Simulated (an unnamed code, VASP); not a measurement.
# EuO in two plane-wave programs, part 2 of 3

One calculation is typed for both programs; each brings its own data sets and cutoff. How far apart do they land? The cell is taken from a series of VASP runs on this material, whose earlier steps may have relaxed, scaled or displaced it; both programs get it as it stands.

VASP 6.6.1 and the unnamed code.

So far: Set-up; VASP: band structure, PBEsol, DFT+U.

## Step 3: unnamed code: band structure, PBEsol, DFT+U

Level of this step: the unnamed code beside VASP: Kohn-Sham DFT, plane waves, PBEsol, DFT+U (unnamed code).

The unnamed code runs on its default PAW (the set named soft_2) files.

The same cell, functional, mesh and smearing now go to the unnamed code, which takes its cutoff from its data sets.

The input, input.yaml:

```yaml
crystal:
  lattice:
    - [0.0, 2.5359563305, 2.5359563305]
    - [2.5359563305, 0.0, 2.5359563305]
    - [2.5359563305, 2.5359563305, 0.0]
  atoms:
    - { symbol: Eu, position: [0.0, 0.0, 0.0], spin: 6.728 }
    - { symbol: O, position: [0.5, 0.5, 0.5], spin: -0.104 }
hamiltonian:
  xc: pbesol
  pseudopotentials: { kind: paw }
  hubbard: { sites: [{ species: Eu, l: f, u_eff: 6.0 }] }
magnetization:
  spin_polarized: true
kpoints:
  mp_grid: { grid: [8, 8, 8] }
  band_path:
    path:
      - [0.0, 0.0, 0.0]
      - [0.16667, 0.0, 0.16667]
      - [0.33333, 0.0, 0.33333]
      - [0.5, 0.0, 0.5]
      - [0.5, 0.08333, 0.58333]
      - [0.5, 0.18333, 0.68333]
      - [0.5, 0.25, 0.75]
      - [0.45, 0.3, 0.75]
      - [0.40833, 0.34167, 0.75]
      - [0.35, 0.35, 0.7]
      - [0.225, 0.225, 0.45]
      - [0.075, 0.075, 0.15]
      - [0.03333, 0.03333, 0.03333]
      - [0.23333, 0.23333, 0.23333]
      - [0.4, 0.4, 0.4]
      - [0.51667, 0.46667, 0.51667]
      - [0.55833, 0.38333, 0.55833]
      - [0.60833, 0.28333, 0.60833]
      - [0.60833, 0.25, 0.64167]
      - [0.55833, 0.25, 0.69167]
      - [0.51667, 0.25, 0.73333]
      - [0.5, 0.3, 0.7]
      - [0.5, 0.38333, 0.61667]
      - [0.5, 0.48333, 0.51667]
      - [0.475, 0.475, 0.55]
      - [0.425, 0.425, 0.65]
      - [0.38333, 0.38333, 0.73333]
      - [0.59167, 0.18333, 0.59167]
      - [0.55, 0.1, 0.55]
      - [0.5, 0.0, 0.5]
    npoints: 1
scf:
  occupations: { method: gaussian, width: 0.05 }
  n_extra_bands: 12
output:
  forces: true
  stress: true
  eigenvalues: true
  write_density: true
  write_potential: true
  elf: true
  volumetric_format: npy
```

Run with:

```sh
> dft run input.yaml --threads 2 --pin off --max-ram 4608MiB --backend cpu --events-out ev --progress --plain --runs-dir out
```

Numbers of over 12 decimals in the logs are rounded to 6 here.

What it wrote:

```text
Eu: projections on atomic orbitals take those of the free atom [Kr 4d10] 4f7 5s2 5p6 5d0 6s2, of charge +0.00 (hamiltonian.pseudopotentials.projection_atoms); the dataset's partial waves leave at most 1.0e-3 of an orbital's norm unspanned inside its sphere
O: projections on atomic orbitals take those of the free atom [He] 2s2 2p4, of charge +0.00 (hamiltonian.pseudopotentials.projection_atoms); the dataset's partial waves leave at most 1.9e-8 of an orbital's norm unspanned inside its sphere
scf.n_extra_bands = 12 over 12 filled bands (N_el = 23.0): the run solves 24 bands
Engine: dft, aarch64-unknown-linux-gnu
Pseudopotentials: kind: paw
Pseudopotential: Eu, paw, valence charge 17, recommended cutoff 420 eV (normal), Eu.paw
Pseudopotential: O, paw, valence charge 6, recommended cutoff 420 eV (normal), O.paw
Functional definition: PBEsol
  exchange = pbesol_x
  correlation = pbesol_c
Crystal: 2 atoms, lattice volume = 32.618 Å³
Basis set: ecut = 420 eV, 609 PW (Γ), exchange–correlation on 48×48×48 points (8 copies of the dense FFT grid, shifted against one another)
Bands: 24, of which v1, the nominal top of the filled ones, is band 12 counted from 1 (11 counted from 0)
Symmetry: 48 space group operations
Space group: Fm-3m (ITA 225), of the structure as read, at distance tolerance 3.2e-5 Å
Magnetic group: BNS 225.116 (UNI 1618), of the structure as read, at distance tolerance 3.2e-5 Å
k-points: 29 of 512
Non-local potential: Eu, projectors of the file, l = 0: 3, l = 1: 2, l = 2: 2, l = 3: 3
Non-local potential: O, projectors of the file, l = 0: 2, l = 1: 2, l = 2: 1
PAW form: soft (Blöchl's): semilocal exchange-correlation on the pseudo side does not see the compensation charge
PAW frozen core: Eu, regenerated for the run's functional, and the local potential with it (the file was generated under x = pbe(κ = 0.804, μ = 0.219515), c = pbe(β = 0.066725))
PAW frozen core: O, regenerated for the run's functional, and the local potential with it (the file was generated under x = pbe(κ = 0.804, μ = 0.219515), c = pbe(β = 0.066725))
PAW one-centre angular grid: Eu, 590 points (default); XC on 64 Gauss nodes
PAW one-centre angular grid: O, 110 points (default); XC on 64 Gauss nodes
Initial density: superposition of atomic densities (chi_scale 0.1, normalization cell)
Starting moments: Σ|m| = 0.104 μB on 1 of 2 sites
Initial wavefunctions: pseudopotential atomic-orbital guess
Functional: x = pbesol(κ = 0.804, μ = 0.123457), c = pbesol(β = 0.046)
SCF iter   1: F=—  HF=-9227.447124 eV  |F-HF|=—  |Δ(HF+E_count)|=         —  Δρ=7.48e-2 (↑7.48e-2 ↓6.45e-2)  dr2=5.12e0  dr2_m=4.07e-1  M=6.988 μB ∫|m|=7.079 μB  β_m=0.30  ethr=3.10e-3  ⟨swp⟩=5.7  Hψ=6197  notcnv=0  defer=27
preconditioner: auto → none  [insulator: Δε(μ)=0.303 eV  Ē_g=18.279 eV  σ=0.050 eV  W_gap=0.91  n_scr=14 (ndim 8)  ℏωp=29.8 eV  f_vac=0.000  D(μ)=0.15/eV (n_scr^D=0)  ε∞_Penn≈3.7]
SCF iter   2: F=—  HF=-9226.935168 eV  |F-HF|=—  |Δ(HF+E_count)|=   5.12e-1  Δρ=3.94e-2 (↑3.94e-2 ↓3.20e-2)  dr2=4.52e-1  dr2_m=1.94e-1  M=6.988 μB ∫|m|=7.164 μB  β_m=0.31  ethr=3.10e-3  ⟨swp⟩=2.6  Hψ=3223  notcnv=0
SCF iter   3: F=—  HF=-9227.342268 eV  |F-HF|=—  |Δ(HF+E_count)|=   4.07e-1  Δρ=2.26e-2 (↑2.26e-2 ↓1.84e-2)  dr2=1.33e-1  dr2_m=8.98e-2  M=6.989 μB ∫|m|=7.164 μB  β_m=0.46  ethr=1.97e-3  ⟨swp⟩=3.2  Hψ=2700  notcnv=0
SCF iter   4: F=—  HF=-9227.851342 eV  |F-HF|=—  |Δ(HF+E_count)|=   5.09e-1  Δρ=1.85e-2 (↑1.85e-2 ↓4.48e-3)  dr2=9.82e-2  dr2_m=2.62e-2  M=7.000 μB ∫|m|=7.217 μB  β_m=0.41  ethr=5.76e-4  ⟨swp⟩=3.3  Hψ=2686  notcnv=0
SCF iter   5: F=—  HF=-9227.959279 eV  |F-HF|=—  |Δ(HF+E_count)|=   1.08e-1  Δρ=8.95e-3 (↑8.95e-3 ↓2.56e-3)  dr2=1.44e-2  dr2_m=8.47e-3  M=7.000 μB ∫|m|=7.227 μB  β_m=0.71  ethr=4.27e-4  ⟨swp⟩=2.9  Hψ=2949  notcnv=0
SCF iter   6: F=—  HF=-9227.995161 eV  |F-HF|=—  |Δ(HF+E_count)|=   3.59e-2  Δρ=3.17e-3 (↑3.17e-3 ↓5.78e-4)  dr2=5.27e-3  dr2_m=6.67e-4  M=7.000 μB ∫|m|=7.212 μB  β_m=0.85  ethr=6.25e-5  ⟨swp⟩=3.0  Hψ=3616  notcnv=0
SCF iter   7: F=—  HF=-9227.997258 eV  |F-HF|=—  |Δ(HF+E_count)|=   2.10e-3  Δρ=1.23e-3 (↑1.23e-3 ↓1.62e-4)  dr2=3.61e-4  dr2_m=1.30e-4  M=7.000 μB ∫|m|=7.211 μB  β_m=0.87  ethr=2.29e-5  ⟨swp⟩=2.2  Hψ=2629  notcnv=0
SCF iter   8: F=—  HF=-9227.997957 eV  |F-HF|=—  |Δ(HF+E_count)|=   6.98e-4  Δρ=5.77e-4 (↑5.77e-4 ↓5.01e-5)  dr2=9.18e-5  dr2_m=2.53e-5  M=7.000 μB ∫|m|=7.212 μB  β_m=0.94  ethr=1.57e-6  ⟨swp⟩=2.0  Hψ=2382  notcnv=0
Initial density: handed on by an earlier stage of this run
Starting moments: Σ|m| = 0.104 μB on 1 of 2 sites; this step starts from the density that it was given
iter 1 solved again at ethr=8.40e-7 eV; its pass at ethr=4.35e-6 eV (dr2=1.93e-4 eV) is discarded
SCF iter   1: F=—  HF=-9227.998053 eV  |F-HF|=—  |Δ(HF+E_count)|=         —  Δρ=1.06e-3 (↑1.06e-3 ↓6.33e-5)  dr2=2.99e-4  dr2_m=8.51e-5  M=7.000 μB ∫|m|=7.212 μB  ethr=8.40e-7  ⟨swp⟩=2.2  Hψ=10363  notcnv=0
iteration 1: the SCF starts in the orbital order of the open f shells that the search before it chose, by its bands or by converging an SCF in each of two, with that order's moments; no other order was found more than 0.2 meV higher (one found slightly lower counts as degenerate)
preconditioner: auto → Kerker (q_TF=auto, 2.574 Å⁻¹)  [metal: Δε(μ)=0.026 eV  Ē_g=17.450 eV  σ=0.050 eV  W_gap=0.27  n_scr=14 (ndim 8)  ℏωp=29.8 eV  f_vac=0.000  D(μ)=0.12/eV (n_scr^D=0)]
spin=Collinear: Kerker preconditioning applied to the charge; magnetization (m = ρ↑ − ρ↓) channel mixes plain (no charge-response kernel on spin).
SCF iter   2: F=—  HF=-9227.998468 eV  |F-HF|=—  |Δ(HF+E_count)|=   4.16e-4  Δρ=1.71e-3 (↑1.71e-3 ↓3.29e-4)  dr2=1.11e-3  dr2_m=1.60e-4  M=7.000 μB ∫|m|=7.213 μB  β_m=0.30  ethr=8.40e-7  ⟨swp⟩=2.1  Hψ=2761  notcnv=0
SCF iter   3: F=—  HF=-9227.998091 eV  |F-HF|=—  |Δ(HF+E_count)|=   3.77e-4  Δρ=3.10e-4 (↑3.10e-4 ↓2.03e-4)  dr2=9.32e-5  dr2_m=1.20e-6  M=7.000 μB ∫|m|=7.213 μB  β_m=0.33  ethr=8.40e-7  ⟨swp⟩=2.0  Hψ=2507  notcnv=0
SCF iter   4: F=—  HF=-9227.998071 eV  |F-HF|=—  |Δ(HF+E_count)|=   2.05e-5  Δρ=1.37e-4 (↑7.81e-5 ↓1.37e-4)  dr2=1.25e-5  dr2_m=1.48e-6  M=7.000 μB ∫|m|=7.213 μB  β_m=0.66  ethr=4.05e-7  ⟨swp⟩=1.6  Hψ=1592  notcnv=0
SCF iter   5: F=—  HF=-9227.998069 eV  |F-HF|=—  |Δ(HF+E_count)|=   1.82e-6  Δρ=8.48e-5 (↑8.48e-5 ↓2.54e-5)  dr2=1.13e-6  dr2_m=6.06e-7  M=7.000 μB ∫|m|=7.213 μB  β_m=0.83  ethr=5.42e-8  ⟨swp⟩=2.4  Hψ=1973  notcnv=0
SCF iter   6: F=-9227.998069 eV  HF=-9227.998069 eV  |F-HF|=5.74e-8  |Δ(HF+E_count)|=   6.48e-7  Δρ=1.31e-5 (↑6.73e-6 ↓1.31e-5)  dr2=7.55e-8  dr2_m=3.98e-9  M=7.000 μB ∫|m|=7.213 μB  ethr=4.35e-10  ⟨swp⟩=7.4  Hψ=8454  notcnv=0
SCF 1 converged in 6 iterations: F = -9227.998069 eV  dr2 = 7.55e-8
  greatest PAW one-centre occupation: 1.000 electrons in one spin orbital (limit 2), on the Eu atom at site 0 (counted from 0), in its partial waves of l = 0
NSCF: frozen V_eff on 30 k-points
SCF converged after 14 iterations (8 of them in the search for the orbital order of the open f shells)
Magnetization: 7.0000 μB (15.0000 up, 8.0000 down)
Absolute magnetization: 7.2133 μB (∫|ρ↑−ρ↓|, with the PAW one-centre terms)
Spin contamination: 0.0155 ħ² per cell (⟨S²⟩ above its minimum at these occupations)
Per-site moments (μB) at R_I (Å): [(6.723936, 1.046082), (-0.091539, 1.046082)]
Free energy (F): -9227.998069 eV
Harris-Foulkes:  -9227.998069 eV  (|F-HF|=5.74e-8)
Internal energy: -9227.997942 eV  (E = F + TS)
E sigma→0 (E₀):  -9227.998006 eV
Entropy (-TS):   -0.000127 eV (-0.063 meV/atom)
Fermi energy:    13.241386 eV
--- Per-component energies (eV) ---
  E_band       = 65.057615
  E_kinetic    = 529.044921
  E_local      = -1915.029251  (includes V_loc(G=0)·N_el)
  E_nonlocal   = 528.152445
  E_hartree    = 752.008728
  E_xc         = -250.469116
  E_vxc        = -298.132850  (∫ρ·V_xc dr)
  E_hubbard    = 0.275370  (on-site DFT+U / exact-exchange correction)
  E_vhub       = -20.304046  (the Hubbard potential's part of the band-sum identity)
  E_paw        = -6441.792164  (= ΣΔE_a)
  E_vpaw       = -262.687426  (= ΣTr[D̂ρ^β])
  E_aug_tail   = 0.002429  (compensation charges beyond the density's cutoff)
  E_ewald      = -2430.813423
  E_core_change = 0.622119  (= ΣΔE_core)
  E_smearing   = -0.000127  (= −TS)
  E_closure    = 0.000000  (closes the sum)
  Σ components = -9227.998069   (vs F -9227.998069, Δ=0.00e0)
--- Forces (eV/Å), atoms counted from 1 ---
  atom   1  Eu    -0.00000000     0.00000000    -0.00000000
  atom   2  O      0.00000000    -0.00000000     0.00000000
  max |Σ_I F_I| component: 3.81e-29 eV/Å
--- Stress (GPa, compression-positive) ---
        0.646601       0.000000      -0.000000
        0.000000       0.646601       0.000000
        0.000000      -0.000000       0.646601
  P = ⅓ Tr σ = 0.6466 GPa (6.466 kbar)
--- Band table (eV; the first three rows and the last of 58) ---
  k-point 0 ↑: bands = [... 8 lower, 11.9343, 12.4554, 12.4554, 12.4554, 13.2691, 13.2691, 13.2691, 14.4462, ... 8 higher]
  k-point 1 ↑: bands = [... 8 lower, 11.9572, 12.3973, 12.3973, 12.4569, 12.9914, 13.0692, 13.0692, 15.2699, ... 8 higher]
  k-point 2 ↑: bands = [... 8 lower, 12.0203, 12.2810, 12.2810, 12.4607, 12.6631, 12.7235, 12.7235, 16.5195, ... 8 higher]
  k-point 28 ↓: bands = [... 8 lower, 17.1184, 17.1184, 20.2355, 22.6168, 22.6737, 22.6737, 23.0096, 23.0373, ... 8 higher]
Occupation matrices written to <dir>
```

Run time: 6.8 s. Hardware: 2 threads of Arm Neoverse V2, shared host; peak memory 0.38 GiB; 11 s of CPU time.

Reading the cycles: dr2 is the Hartree energy of the density residual (eV), the measure of convergence; HF is the Harris–Foulkes estimate of the energy, which meets the free energy F at convergence.

## Step 4: Comparison

Known differences besides the potentials themselves: U acts on the PAW sphere in VASP and on atomic orbitals in the unnamed code, so only states and trends compare; the cutoff is 420 eV in the unnamed code and 520 eV in VASP; the unnamed code makes its cores anew for this functional, VASP keeps those of its PBE data sets; site moments are counted in spheres of each program's own size. Total energies have different zeros and are not compared.

Compared:

```
                                        quantity  unnamed  VASP  difference
                                  pressure (GPa)    0.65  -0.10       +0.75
pressure without the unnamed code's Pulay correction (GPa)    0.14  -0.10       +0.24
                               total moment (μB)    7.00   7.00        0.00
                              moment on Eu1 (μB)    6.72   6.73        0.00
                               moment on O2 (μB)   -0.09  -0.10       +0.01
```

The unnamed code's pressure holds a Pulay correction of 0.50 GPa; VASP's holds none.

## Step 5: unnamed code: single point, PBEsol, DFT+U, volume scaled by 0.94

A single point gives forces, pressure and levels at one fixed geometry, so differences don't come from the geometry; what else differs is listed under the comparison. The cell compared in this pair holds 30.66 Å³, against 32.62 Å³ for the pair before.

The cell is a member of a volume series, scaled by 0.94 from a relaxed one, so a pressure remains.

input.yaml, the sections that differ from step 3:

```yaml
crystal:
  lattice:
    - [0.0, 2.4841875937, 2.4841875937]
    - [2.4841875937, 0.0, 2.4841875937]
    - [2.4841875937, 2.4841875937, 0.0]
  atoms:
    - { symbol: Eu, position: [0.0, 0.0, 0.0], spin: 6.728 }
    - { symbol: O, position: [0.5, 0.5, 0.5], spin: -0.104 }
kpoints:
  mp_grid: { grid: [8, 8, 8] }
scf:
  occupations: { method: gaussian, width: 0.05 }
  n_extra_bands: 9
output:
  forces: true
  stress: true
  eigenvalues: true
# hamiltonian, magnetization: as in step 3
```

What it wrote:

```text
[...]
Crystal: 2 atoms, lattice volume = 30.661 Å³
Basis set: ecut = 420 eV, 609 PW (Γ), exchange–correlation on 48×48×48 points (8 copies of the dense FFT grid, shifted against one another)
Bands: 22, of which v1, the nominal top of the filled ones, is band 12 counted from 1 (11 counted from 0)
Symmetry: 48 space group operations
[...]
k-point 1 ↑: bands = [... 8 lower, 12.9807, 13.4770, 13.4770, 13.5463, 14.1290, 14.1995, 14.1995, 16.6363, ... 5 higher]
  k-point 2 ↑: bands = [... 8 lower, 13.0487, 13.3451, 13.3451, 13.5505, 13.7739, 13.8265, 13.8265, 17.6089, ... 5 higher]
  k-point 28 ↓: bands = [... 8 lower, 18.1843, 18.1843, 21.6555, 23.7278, 23.7278, 23.7589, 24.0767, 24.1085, ... 5 higher]
Occupation matrices written to <dir>
[key lines of the parts left out:]
SCF converged after 16 iterations (10 of them in the search for the orbital order of the open f shells)
Magnetization: 7.0000 μB (15.0000 up, 8.0000 down)
Free energy (F): -9227.949092 eV
Fermi energy:    14.362663 eV
P = ⅓ Tr σ = 7.7988 GPa (77.988 kbar)
```

Wall time 6 s (2 threads); peak memory 0.37 GiB; 9.9 s of CPU time.

The run ends at a pressure of 7.80 GPa.

## Step 6: VASP: single point, PBEsol, DFT+U, volume scaled by 0.94

The same cell, functional, mesh and smearing now go to VASP, with its own data sets and cutoff.

The input, INCAR:

```
SYSTEM = EuO
PREC = Accurate
ENCUT = 520
EDIFF = 1E-06
NELM = 150
ISMEAR = 0
SIGMA = 0.05
LREAL = .FALSE.
ALGO = Normal
GGA = PS
NBANDS = 22
ISPIN = 2
MAGMOM = 6.728 -0.104
LDAU = .TRUE.
LDAUTYPE = 2
LDAUL = 3 -1
LDAUU = 6 0
LDAUJ = 0 0
LDAUPRINT = 1
LASPH = .TRUE.
LMAXMIX = 6
AMIX = 0.2
BMIX = 1E-04
AMIX_MAG = 0.8
BMIX_MAG = 1E-04
LORBIT = 11
LWAVE = .FALSE.
LCHARG = .FALSE.
KPAR = 4
ISIF = 2
```

The input, POSCAR:

```
EuO
1.0
    0.0000000000      2.4841875937      2.4841875937
    2.4841875937      0.0000000000      2.4841875937
    2.4841875937      2.4841875937      0.0000000000
Eu O
1 1
Direct
    0.0000000000      0.0000000000      0.0000000000
    0.5000000000      0.5000000000      0.5000000000
```

The input, KPOINTS:

```
Automatic mesh
0
Gamma
8 8 8
0 0 0
```

Potentials, in the order of the species: Eu and O (PBE family, release 64).

Run with:

```sh
> mpirun -np 4 vasp_std
```

What it wrote:

```text
[banner, memory and clock lines left out]
running    4 mpi-ranks, on    1 nodes
[...]
[... a notice as in an earlier step ...]

 LDA part: xc-table for (Slater+PW92), standard interpolation
 POSCAR, INCAR and KPOINTS ok, starting setup
[...]
entering main loop
       N       E                     dE             d eps       ncg     rms          rms(c)
DAV:   1     0.150233803137E+03    0.15023E+03   -0.86968E+03  3482   0.484E+03
DAV:   2     0.242166036111E+01   -0.14781E+03   -0.12668E+03  3436   0.434E+02
DAV:   3    -0.145625253628E+02   -0.16984E+02   -0.16604E+02  3638   0.117E+02
DAV:   4    -0.168000635762E+02   -0.22375E+01   -0.22150E+01  4834   0.260E+01
[...]
DAV:  16    -0.217229902895E+02    0.13983E-05   -0.63750E-06  3878   0.361E-02    0.208E-01
DAV:  17    -0.217229892544E+02    0.10351E-05   -0.50909E-06  3628   0.469E-02    0.122E-01
DAV:  18    -0.217229891614E+02    0.93070E-07   -0.38341E-07  1782   0.112E-02
   1 F= -.21722989E+02 E0= -.21722742E+02  d E =-.494366E-03  mag=     7.0000
```

From OUTCAR (step 6):

```text
  Total        1.3281515      1.3281515      1.3281515      0.0000000      0.0000000      0.0000000
  in kB       69.4024885     69.4024885     69.4024885      0.0000000      0.0000000      0.0000000
  external PRESSURE =      69.4024885 kB  Pullay stress =       0.0000000 kB

 POSITION                                       TOTAL-FORCE (eV/Angst)
 -----------------------------------------------------------------------------------
      0.00000      0.00000      0.00000         0.000000     -0.000000     -0.000000
      2.48419      2.48419      2.48419         0.000000      0.000000      0.000000
 -----------------------------------------------------------------------------------
    total drift:                                0.000000      0.000000      0.000000

  FREE ENERGIE OF THE ION-ELECTRON SYSTEM (eV)
  ---------------------------------------------------
  free  energy   TOTEN  =       -21.7229891614 eV

  energy  without entropy=      -21.7224947949  energy(sigma->0) =      -21.72274198

 magnetization (x)
# of ion       s       p       d       f       tot
--------------------------------------------------
    1       -0.010  -0.097   0.102   6.728   6.722
    2       -0.006  -0.105   0.000   0.000  -0.111
--------------------------------------------------
tot         -0.017  -0.202   0.102   6.728   6.611

[... 3 further parts left out ...]
[key lines of the parts left out:]
E-fermi :   4.2242
```

The run ends at a pressure of 6.94 GPa.

## Step 7: Side by side

Both answers:

```
                                        quantity  unnamed  VASP  difference
                                  pressure (GPa)    7.80   6.94       +0.86
pressure without the unnamed code's Pulay correction (GPa)    7.28   6.94       +0.34
                               total moment (μB)    7.00   7.00        0.00
                              moment on Eu1 (μB)    6.69   6.72       -0.03
                               moment on O2 (μB)   -0.09  -0.11       +0.02
```

The unnamed code's pressure holds a Pulay correction of 0.52 GPa; VASP's holds none.

(Continued in part 3 of 3.)

[Lines on the potential files, build, host, timing and source positions are cut from VASP's logs without a mark.]

[Logs are printed without paths, hosts, clocks, repeated set-up lines and the standing remarks that a program may print on its own settings, such as how far it seeks lower states.]

[Hosts, paths, dates, database ids (printed as entryN), source tags and the programs' standing remarks are cut or masked in the printed files.]
